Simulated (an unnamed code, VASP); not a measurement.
## InAs in two plane-wave programs

Wanted: the spread between two codes on one cell, functional and k mesh. Of the first pair: The structure shown is the end of the unnamed-code relaxation below.

Calculated with the unnamed code; plane waves, with VASP 6.6.1 beside it; PBEsol.

### Step 1. Starting point

Symmetry: Imm2, No. 44, orthorhombic system. The conventional cell has a = 4.303 Å, b = 4.433 Å, c = 5.984 Å, α = 90.00°, β = 90.00°, γ = 90.00°. As has 4 In at 2.64 to 2.66 Å nearest. Nearest to In lie 4 As at 2.64 to 2.66 Å. Farther neighbours are not listed.

### Step 2. The unnamed code: relaxation, PBEsol

The unnamed code runs on its PAW soft_1 files.

This run makes the geometry at which the two programs are then compared.

The input, input.yaml:

```yaml
crystal:
  lattice:
    - [0.0460266567, 3.0888192464, 3.0097888462]
    - [3.0888192464, 0.0460266567, 3.0097888462]
    - [3.134845903, 3.134845903, -1.0e-10]
  atoms:
    - { symbol: As, position: [0.7517012361, 0.7517012361, 0.7482987639] }
    - { symbol: In, position: [-0.0017012361, -0.0017012361, 0.0017012361] }
  conventional_axes: [[0, 0, 1], [1, -1, 0], [1, 1, -1]]
kpoints:
  mp_grid: { grid: [12, 12, 12] }
hamiltonian:
  xc: pbesol
  pseudopotentials: { kind: paw, paw: { folder: soft_1 }, xc_functional: pbe }
scf:
  occupations: { method: methfessel_paxton, width: 0.2 }
output:
  forces: true
  stress: true
  eigenvalues: true
relax:
  adjacent_minimum: "off"
  f_tol: 0.001
  max_steps: 60
  cell: { stress_tol: 0.01, fix: [a, angles] }
```

Run with:

```bash
dft run input.yaml --threads 4 --pin off --max-ram 10240MiB --backend cpu --events-out ev --progress --plain --runs-dir out
```

Numbers of over 12 decimals in the logs are rounded to 6 here.

What it wrote:

```text
Engine: dft, aarch64-unknown-linux-gnu
Pseudopotentials: kind: paw
Pseudopotential: As, paw, valence charge 15, recommended cutoff 420 eV (normal), soft_1/As.paw
Pseudopotential: In, paw, valence charge 13, recommended cutoff 420 eV (normal), soft_1/In.paw
Functional definition: PBEsol
  exchange = pbesol_x
  correlation = pbesol_c
Crystal: 2 atoms, lattice volume = 57.419 Å³
Basis set: ecut = 420 eV, 1111 PW (Γ), exchange–correlation on 60×60×60 points (8 copies of the dense FFT grid, shifted against one another)
Bands: 18, of which v1, the nominal top of the filled ones, is band 14 counted from 1 (13 counted from 0)
Symmetry: 4 space group operations
Space group: Imm2 (ITA 44), of the structure as read, at distance tolerance 3.9e-5 Å
k-points: 280 of 1728 (time reversal used)
Non-local potential: As, projectors of the file, l = 0: 2, l = 1: 2, l = 2: 3, l = 3: 1
Non-local potential: In, projectors of the file, l = 0: 2, l = 1: 2, l = 2: 2, l = 3: 1
PAW form: soft (Blöchl's): semilocal exchange-correlation on the pseudo side does not see the compensation charge
PAW frozen core: As, regenerated for the run's functional, and the local potential with it (the file was generated under x = pbe(κ = 0.804, μ = 0.219515), c = pbe(β = 0.066725))
PAW frozen core: In, regenerated for the run's functional, and the local potential with it (the file was generated under x = pbe(κ = 0.804, μ = 0.219515), c = pbe(β = 0.066725))
PAW one-centre angular grid: As, 590 points (default); XC on 64 Gauss nodes
PAW one-centre angular grid: In, 590 points (default); XC on 64 Gauss nodes
Initial density: superposition of atomic densities (chi_scale 0.1, normalization cell, long waves kept (reshape's long-wave potential 0.00 eV rms))
Initial wavefunctions: pseudopotential atomic-orbital guess
Functional: x = pbesol(κ = 0.804, μ = 0.123457), c = pbesol(β = 0.046)
SCF iter   1: F=—  HF=-10338.973171 eV  |F-HF|=—  |Δ(HF+E_count)|=         —  Δρ=2.77e-2  dr2=3.52e-1  ethr=3.10e-3  ⟨swp⟩=5.1  Hψ=25427  notcnv=0
preconditioner: auto → Kerker (q_TF=auto, 2.421 Å⁻¹)  [metal: Δε(μ)=0.059 eV  Ē_g=14.516 eV  σ=0.200 eV  W_gap=0.25  n_scr=14 (ndim 8)  ℏωp=20.8 eV  f_vac=0.014  D(μ)=0.05/eV (n_scr^D=0)]
SCF iter   2: F=—  HF=-10338.920461 eV  |F-HF|=—  |Δ(HF+E_count)|=   5.27e-2  S|Δr|=    0.00e0  Δρ=1.75e-2  dr2=1.60e-1  ethr=1.26e-3  ⟨swp⟩=2.0  Hψ=8196  notcnv=0
SCF iter   3: F=—  HF=-10338.882797 eV  |F-HF|=—  |Δ(HF+E_count)|=   3.77e-2  S|Δr|=    0.00e0  Δρ=2.86e-3  dr2=9.00e-3  ethr=5.71e-4  ⟨swp⟩=2.0  Hψ=6165  notcnv=0
SCF iter   4: F=—  HF=-10338.884326 eV  |F-HF|=—  |Δ(HF+E_count)|=   1.53e-3  S|Δr|=    0.00e0  Δρ=1.31e-3  dr2=2.26e-3  ethr=3.21e-5  ⟨swp⟩=2.1  Hψ=8356  notcnv=0
SCF iter   5: F=—  HF=-10338.884563 eV  |F-HF|=—  |Δ(HF+E_count)|=   2.37e-4  S|Δr|=    0.00e0  Δρ=6.04e-4  dr2=3.59e-4  ethr=8.05e-6  ⟨swp⟩=2.0  Hψ=8961  notcnv=0
SCF iter   6: F=—  HF=-10338.884855 eV  |F-HF|=—  |Δ(HF+E_count)|=   2.92e-4  S|Δr|=    0.00e0  Δρ=2.00e-4  dr2=2.57e-5  ethr=1.28e-6  ⟨swp⟩=2.0  Hψ=8961  notcnv=0
SCF iter   7: F=—  HF=-10338.884879 eV  |F-HF|=—  |Δ(HF+E_count)|=   2.49e-5  S|Δr|=    0.00e0  Δρ=4.48e-5  dr2=1.11e-6  ethr=9.19e-8  ⟨swp⟩=2.0  Hψ=8963  notcnv=0
SCF iter   8: F=—  HF=-10338.884882 eV  |F-HF|=—  |Δ(HF+E_count)|=   2.40e-6  S|Δr|=    0.00e0  Δρ=1.17e-5  dr2=8.67e-8  ethr=3.57e-10  ⟨swp⟩=4.0  Hψ=25937  notcnv=0
SCF iter   9: F=-10338.884882 eV  HF=-10338.884882 eV  |F-HF|=1.10e-8  |Δ(HF+E_count)|=   1.19e-7  S|Δr|=    0.00e0  Δρ=3.24e-6  dr2=1.13e-8  ethr=3.10e-10  ⟨swp⟩=5.0  Hψ=22758  notcnv=0
SCF 1 converged in 9 iterations: F = -10338.884882 eV  dr2 = 1.13e-8
  greatest PAW one-centre occupation: 0.999 electrons in one spin orbital (limit 2), on the As atom at site 0 (counted from 0), in its partial waves of l = 2
relax step   1: F+E_penalty+E_count = -10338.88488197 eV  Δ(F+E_penalty+E_count) = +0.000e0 eV  max|allowed force component| = 6.337e-2 eV/Å  Δτ_max = 0.0000 Å  P = -0.959 GPa  Ω = 57.419 Å³  fix = [a, alpha, beta, gamma]  reactions: a -2.432 GPa  (9 SCF iters, dr2 threshold 1.00e-7 eV, accepted)
[...]
relax step   2: F+E_penalty+E_count = -10338.88550075 eV  Δ(F+E_penalty+E_count) = -6.188e-4 eV  max|allowed force component| = 4.001e-2 eV/Å  Δτ_max = 0.0089 Å  P = -0.595 GPa  Ω = 56.983 Å³  energy of the carried Pulay correction = +5.509e-5 eV  fix = [a, alpha, beta, gamma]  reactions: a -1.891 GPa  (6 SCF iters, dr2 threshold 2.00e-7 eV, accepted)
[...]
relax step   3: F+E_penalty+E_count = -10338.88565903 eV  Δ(F+E_penalty+E_count) = -1.583e-4 eV  max|allowed force component| = 1.736e-3 eV/Å  Δτ_max = 0.0036 Å  P = -0.682 GPa  Ω = 57.087 Å³  energy of the carried Pulay correction = +4.196e-5 eV  fix = [a, alpha, beta, gamma]  reactions: a -2.040 GPa  (5 SCF iters, dr2 threshold 1.00e-7 eV, accepted)
[...]
relax step   4: F+E_penalty+E_count = -10338.88566287 eV  Δ(F+E_penalty+E_count) = -3.847e-6 eV  max|allowed force component| = 2.175e-4 eV/Å  Δτ_max = 0.0003 Å  P = -0.679 GPa  Ω = 57.084 Å³  energy of the carried Pulay correction = +4.233e-5 eV  fix = [a, alpha, beta, gamma]  reactions: a -2.036 GPa  (5 SCF iters, dr2 threshold 1.03e-9 eV, accepted)
[...]
relax step   5: F+E_penalty+E_count = -10338.88562027 eV  Δ(F+E_penalty+E_count) = +4.260e-5 eV  max|allowed force component| = 2.172e-4 eV/Å  Δτ_max = 0.0000 Å  P = -0.680 GPa  Ω = 57.084 Å³  fix = [a, alpha, beta, gamma]  reactions: a -2.036 GPa  stress off target by 6.06e-3 GPa on what of the cell is left free  SCF on the basis re-selected at this cell (its energy is not comparable with the rows above)  (7 SCF iters)
basis re-selected at this cell: Δ(F+E_penalty+E_count) = +4.260e-5 eV, ΔP = -0.000 GPa vs the last step (what re-selecting the basis moved, of the pressure what is left beyond the Pulay correction that the steps carried, after the strain that the cell walked since its last selection, with what the two solves' SCF thresholds leave and, on support functions, any second-order correction that the steps lacked; it is no m [...]
SCF converged after 7 iterations
Stability not checked: this state was not tested for a lower state beside it, because cold or Methfessel-Paxton smearing, or corrected tetrahedra, fill the levels in a way that the test cannot read (fill_not_monotonic; see scf.lower_state_search)
Free energy (F): -10338.885620 eV
Harris-Foulkes:  -10338.885620 eV  (|F-HF|=3.64e-12)
Internal energy: -10338.886072 eV  (E = F + TS)
E sigma→0 (E₀):  -10338.885733 eV
Entropy (-TS):   0.000452 eV (0.226 meV/atom)
Fermi energy:    7.196404 eV
Step filling:    the computed levels leave a gap of 0.0522 eV = 0.3 smearing widths at the electron count; against every level under it full and every level over it empty, smearing changes F+E_penalty+E_count by +0.187 meV and its σ→0 estimate by +0.074 meV
--- Per-component energies (eV) ---
  E_band       = -330.550245
  E_kinetic    = 316.198283
  E_local      = -3521.077166  (includes V_loc(G=0)·N_el)
  E_nonlocal   = -63.460504
  E_hartree    = 1745.837500
  E_xc         = -211.204220
  E_vxc        = -162.777534  (∫ρ·V_xc dr)
  E_paw        = -6109.498071  (= ΣΔE_a)
  E_vpaw       = -391.108471  (= ΣTr[D̂ρ^β])
  E_aug_tail   = 0.000149  (compensation charges beyond the density's cutoff)
  E_ewald      = -2496.884376
  E_core_change = 1.202334  (= ΣΔE_core)
  E_smearing   = 0.000452  (= −TS)
  E_closure    = -0.000000  (closes the sum)
  Σ components = -10338.885620   (vs F -10338.885620, Δ=0.00e0)
--- Forces (eV/Å), atoms counted from 1 ---
  atom   1  As     0.00000000     0.00000000     0.00021720
  atom   2  In    -0.00000000    -0.00000000    -0.00021722
  max |Σ_I F_I| component: 2.36e-8 eV/Å
--- Stress (GPa, compression-positive) ---
       -1.016355      -1.019997       0.000000
       -1.019997      -1.016355       0.000000
        0.000000       0.000000      -0.006062
  P = ⅓ Tr σ = -0.6796 GPa (-6.796 kbar)
--- Band table (eV; the first three rows and the last of 280) ---
  k-point 0: bands = [... 10 lower, -4.5657, 6.6471, 6.9859, 7.1617, 7.2139, 10.8665, 10.9507, 11.1399]
  k-point 1: bands = [... 10 lower, -4.4987, 5.6976, 7.0577, 7.0725, 7.7906, 10.8985, 11.0783, 11.2583]
  k-point 2: bands = [... 10 lower, -4.3051, 4.5173, 6.8539, 6.8697, 8.2479, 11.1439, 11.4879, 11.5197]
  k-point 279: bands = [... 10 lower, -2.6190, 1.5018, 4.6376, 4.9215, 8.4338, 9.0208, 16.0696, 16.1532]
--- Relaxed structure (4 steps of the walk, 4 accepted, 1 SCFs on fresh bases) ---
  F+E_penalty+E_count = -10338.88562027 eV   max|allowed force component| = 2.172e-4 eV/Å   (the final SCF, on the basis selected at the relaxed cell)
  cell:  # Å, volume = 57.0837 Å³
    - [0.046007, 3.088839, 2.992184]
    - [3.088839, 0.046007, 2.992184]
    - [3.134845903, 3.134845903, -1.0207777364322693e-10]
  atoms:
    - { symbol: As, position: [0.752519, 0.752519, 0.747481] }
    - { symbol: In, position: [-0.00251852, -0.00251852, 0.00251852] }
```

Run time: 42 s. Hardware: 4 threads of Arm Neoverse V1, shared host; peak memory 0.64 GiB.

The column dr2 measures how far the density is from self-consistency, as an energy; F and HF (Harris–Foulkes) agree once it is small.

### Step 3. VASP: single point, PBEsol, cell relaxed in part, pair 1

The same cell, functional, mesh and smearing now go to VASP, with its own data sets.

Lines of VASP's logs that name or quote its potential files are left out.

The input, INCAR:

```
SYSTEM = InAs
PREC = Accurate
ENCUT = 500
EDIFF = 1E-06
NELM = 120
ISMEAR = 1
SIGMA = 0.2
LREAL = .FALSE.
ALGO = Normal
GGA = PS
NBANDS = 15
LORBIT = 11
LWAVE = .FALSE.
LCHARG = .FALSE.
ISIF = 2
LASPH = .TRUE.
GGA_COMPAT = .FALSE.
KPAR = 2
```

The input, POSCAR:

```
InAs
1.0
    0.0460072456      3.0888386575      2.9921841882
    3.0888386575      0.0460072456      2.9921841882
    3.1348459030      3.1348459030     -0.0000000001
As In
1 1
Direct
    0.7525185163      0.7525185163      0.7474814837
    0.9974814837      0.9974814837      0.0025185163
```

The input, KPOINTS:

```
Automatic mesh
0
Gamma
12 12 12
0 0 0
```

The projector-augmented-wave data sets are As and In_d (PBE family, release 64).

Run with:

```bash
mpirun -np 2 vasp_std
```

What it wrote:

```text
[banner, memory and clock lines left out]
running    2 mpi-ranks, on    1 nodes
 distrk:  each k-point on    1 cores,    2 groups
 distr:  one band on    1 cores,    1 groups

 POSCAR found type information on POSCAR AsIn
 POSCAR found :  2 types and       2 ions
|                                                                             |
|               ----> ADVICE to this user running VASP <----                  |
|                                                                             |
|     You enforced a specific xc type in the INCAR file but a different       |
|     [... a line on the potential file left out ...]
|     I HOPE YOU KNOW WHAT YOU ARE DOING!                                     |
|                                                                             |

 LDA part: xc-table for (Slater+PW92), standard interpolation
 POSCAR, INCAR and KPOINTS ok, starting setup
 FFT: planning ... GRIDC
 FFT: planning ... GRID_SOFT
 FFT: planning ... GRID
 WAVECAR not read
 entering main loop
       N       E                     dE             d eps       ncg     rms          rms(c)
DAV:   1     0.111582569795E+03    0.11158E+03   -0.81605E+03  8407   0.125E+03
DAV:   2    -0.102229995287E+01   -0.11260E+03   -0.10831E+03  9135   0.299E+02
DAV:   3    -0.856392692463E+01   -0.75416E+01   -0.74976E+01 10731   0.787E+01
DAV:   4    -0.875883700203E+01   -0.19491E+00   -0.19483E+00 10333   0.142E+01
DAV:   5    -0.876748256452E+01   -0.86456E-02   -0.86454E-02 12568   0.254E+00    0.422E+00
DAV:   6    -0.851064946961E+01    0.25683E+00   -0.39995E-01 13222   0.117E+01    0.230E+00
DAV:   7    -0.848125548258E+01    0.29394E-01   -0.10580E-01 11685   0.327E+00    0.674E-01
DAV:   8    -0.847974214387E+01    0.15133E-02   -0.12074E-02 10861   0.132E+00    0.182E-01
DAV:   9    -0.847998757194E+01   -0.24543E-03   -0.86274E-04 10565   0.284E-01    0.103E-01
DAV:  10    -0.848005314557E+01   -0.65574E-04   -0.11852E-04 13151   0.153E-01    0.622E-02
DAV:  11    -0.848007257451E+01   -0.19429E-04   -0.53892E-05  9758   0.101E-01    0.459E-02
DAV:  12    -0.848007247597E+01    0.98536E-07   -0.54059E-06  9442   0.246E-02
   1 F= -.84800725E+01 E0= -.84802220E+01  d E =0.448528E-03
```

Hardware: 2 MPI ranks of Intel Xeon Platinum 8375C at 2.90GHz (Ice Lake), shared host.

From OUTCAR (step 3):

```text
ion  position               nearest neighbor table
   1  0.753  0.753  0.747-   2 2.64   2 2.64   2 2.66   2 2.66
   2  0.997  0.997  0.003-   1 2.64   1 2.64   1 2.66   1 2.66

  LATTYP: Found a body centered orthorhombic cell.
 ALAT       =     4.3032134507
 B/A-ratio  =     1.0302397598
 C/A-ratio  =     1.3906743054

 Subroutine GETGRP returns: Found  4 space group operations
 (whereof  4 operations were pure point group operations)

The static configuration has the point symmetry C_2v.

 Found    280 irreducible k-points:

   k-points           NKPTS =    280   k-points in BZ     NKDIM =    280   number of bands    NBANDS=     15

   dimension x,y,z NGX =    32 NGY =   32 NGZ =   32
   dimension x,y,z NGXF=    64 NGYF=   64 NGZF=   64

   ENCUT  =  500.0 eV  36.75 Ry    6.06 a.u.   7.84  7.84  8.08*2*pi/ulx,y,z

   NELECT =      18.0000    total number of electrons

 k-points in reciprocal lattice and weights: Automatic mesh
   0.00000000  0.00000000  0.00000000       0.001
   0.08333333  0.00000000 -0.00000000       0.002
   0.16666667  0.00000000 -0.00000000       0.002
   0.25000000  0.00000000  0.00000000       0.002
   0.33333333  0.00000000  0.00000000       0.002
   0.41666667  0.00000000  0.00000000       0.002
   0.50000000  0.00000000  0.00000000       0.001
   0.08333333  0.08333333  0.00000000       0.001
   0.16666667  0.08333333  0.00000000       0.002
[...]
0.25000000  0.25000000  0.50000000       0.001
  -0.25000000  0.25000000  0.50000000       0.001

 average (electrostatic) potential at core
       1 -49.7960       2 -96.7088

 E-fermi :   4.1304

 k-point     1 :       0.0000    0.0000    0.0000
  band No.  band energies     occupation
    ...
      6      -7.6298      2.00000
      7       3.5860      2.00081
      8       3.9191      2.06008
      9       4.0960      1.28654
     10       4.1478      0.85347
     11       7.7902     -0.00000
     12       7.8738     -0.00000
     13       8.0629     -0.00000
     14      11.2767      0.00000
     15      13.3824      0.00000

 k-point     2 :       0.0833    0.0000   -0.0000
  band No.  band energies     occupation
    ...
      5     -10.0985      2.00000
      6      -7.5589      2.00000
      7       2.7276      2.00000
      8       3.8252      2.05295
      9       4.0353      1.71252
     10       4.7308     -0.00018
     11       7.9254     -0.00000
     12       7.9444     -0.00000
     13       8.1117     -0.00000
     14      11.7400      0.00000
    ...

 k-point     3 :       0.1667    0.0000   -0.0000
  band No.  band energies     occupation
    ...
      5     -10.0982      2.00000
      6      -7.3540      2.00000
      7       1.5690      2.00000
      8       3.5974      2.00108
      9       3.8224      2.05170
     10       5.0940     -0.00000
     11       8.2282      0.00000
     12       8.2637      0.00000
     13       8.4002      0.00000
     14      12.3038      0.00000
    ...

  Total       -0.3372601     -0.3372601      0.0224716     -0.3644778      0.0000000      0.0000000
  in kB       -9.4659266     -9.4659266      0.6307123    -10.2298487      0.0000000      0.0000000
  external PRESSURE =      -6.1003803 kB  Pullay stress =       0.0000000 kB

  energy-cutoff  :      500.00
  volume of cell :       57.08
      direct lattice vectors                 reciprocal lattice vectors
     0.046007246  3.088838658  2.992184188    -0.164320638  0.164320638  0.167102013
     3.088838658  0.046007246  2.992184188     0.164320638 -0.164320638  0.167102013
     3.134845903  3.134845903 -0.000000000     0.159497473  0.159497473 -0.167102013

 POSITION                                       TOTAL-FORCE (eV/Angst)
 -----------------------------------------------------------------------------------
      4.70227      4.70227      4.50335         0.000000      0.000000      0.000635
      3.13485      3.13485      5.96930        -0.000000     -0.000000     -0.000635
 -----------------------------------------------------------------------------------
    total drift:                                0.000000      0.000000     -0.000102

  FREE ENERGIE OF THE ION-ELECTRON SYSTEM (eV)
  ---------------------------------------------------
  free  energy   TOTEN  =        -8.4800724760 eV

  energy  without entropy=       -8.4805210039  energy(sigma->0) =       -8.48022199

 total charge
# of ion       s       p       d       tot
------------------------------------------
    1        1.227   1.538   0.021   2.785
    2        0.849   0.705   9.885  11.439
--------------------------------------------------
tot          2.076   2.243   9.905  14.225

[... 3 further parts left out ...]
```

The gap is under twice the smearing width, so the edge states are partly filled and the run can't tell a small gap from a semimetal. Methfessel-Paxton smearing is not meant for a cell with a gap.

### Step 4. Side by side

Known differences besides the potentials themselves: the data sets hold 28 valence electrons in the unnamed code (on its PAW soft_1 files) and 18 in VASP; the cutoff is 420 eV in the unnamed code and 500 eV in VASP; the unnamed code makes its cores anew for this functional, VASP keeps those of its PBE data sets; the unnamed code's pressure holds a Pulay correction, VASP's none. Total energies have different zeros and are not compared.

The two programs side by side:

```csv
quantity,unnamed code,VASP,difference
pressure (GPa),-0.68,-0.61,-0.07
```

### Step 5. The unnamed code: relaxation, PBEsol

The two programs are compared at the cell with which this relaxation starts, whose forces are those of its first step. The cell compared in this pair holds 57.64 Å³, against 57.08 Å³ for the pair before.

The structure compared here is the start of the unnamed-code relaxation; VASP solves that cell, so the two are compared at the walk's first step.

input.yaml, the sections that differ from step 2:

```yaml
crystal:
  lattice:
    - [0.0612249442, 3.1040563561, 2.9921841882]
    - [3.1040563561, 0.0612249442, 2.9921841882]
    - [3.1652813001, 3.1652813001, -1.0e-10]
  atoms:
    - { symbol: As, position: [0.7525185163, 0.7525185163, 0.7474814837] }
    - { symbol: In, position: [-0.0025185163, -0.0025185163, 0.0025185163] }
  conventional_axes: [[0, 0, 1], [1, -1, 0], [1, 1, -1]]
# kpoints, hamiltonian, scf, output, relax: as in step 2
```

Run with:

```bash
dft run input.yaml --threads 4 --pin off --max-ram 10240MiB --backend cpu --events-out ev --progress --plain --runs-dir out
```

What it wrote:

```text
[...]
Crystal: 2 atoms, lattice volume = 57.638 Å³
Basis set: ecut = 420 eV, 1119 PW (Γ), exchange–correlation on 60×60×60 points (8 copies of the dense FFT grid, shifted against one another)
Bands: 18, of which v1, the nominal top of the filled ones, is band 14 counted from 1 (13 counted from 0)
Symmetry: 4 space group operations
[...]
k-points: 280 of 1728 (time reversal used)
[...]
--- Relaxed structure (4 steps of the walk, 4 accepted, 1 SCFs on fresh bases) ---
[...]
cell:  # Å, volume = 57.2963 Å³
    - [0.061103, 3.104178, 2.974213]
    - [3.104178, 0.061103, 2.974213]
    - [3.1652813001, 3.1652813001, -1.5578468025790345e-10]
  atoms:
    - { symbol: As, position: [0.753323, 0.753323, 0.746677] }
    - { symbol: In, position: [-0.00332308, -0.00332308, 0.00332308] }
[key lines of the parts left out:]
SCF converged after 7 iterations
Free energy (F): -10338.877527 eV
Fermi energy:    7.163710 eV
P = ⅓ Tr σ = -0.8881 GPa (-8.881 kbar)
```

Run time: 41 s. Hardware: 4 threads of Arm Neoverse V1, shared host; peak memory 0.63 GiB.

(Continued in part 2 of 2.)

[Lines on the potential files, build, host, timing and source positions are cut from VASP's logs without a mark.]

[Logs are printed without paths, hosts, clocks, repeated set-up lines and the standing remarks that a program may print on its own settings, such as how far it seeks lower states.]

[Hosts, paths, dates, database ids (printed as entryN), source tags and the programs' standing remarks are cut or masked in the printed files.]

[VASP runs that did not converge can be left out without a line of their own.]
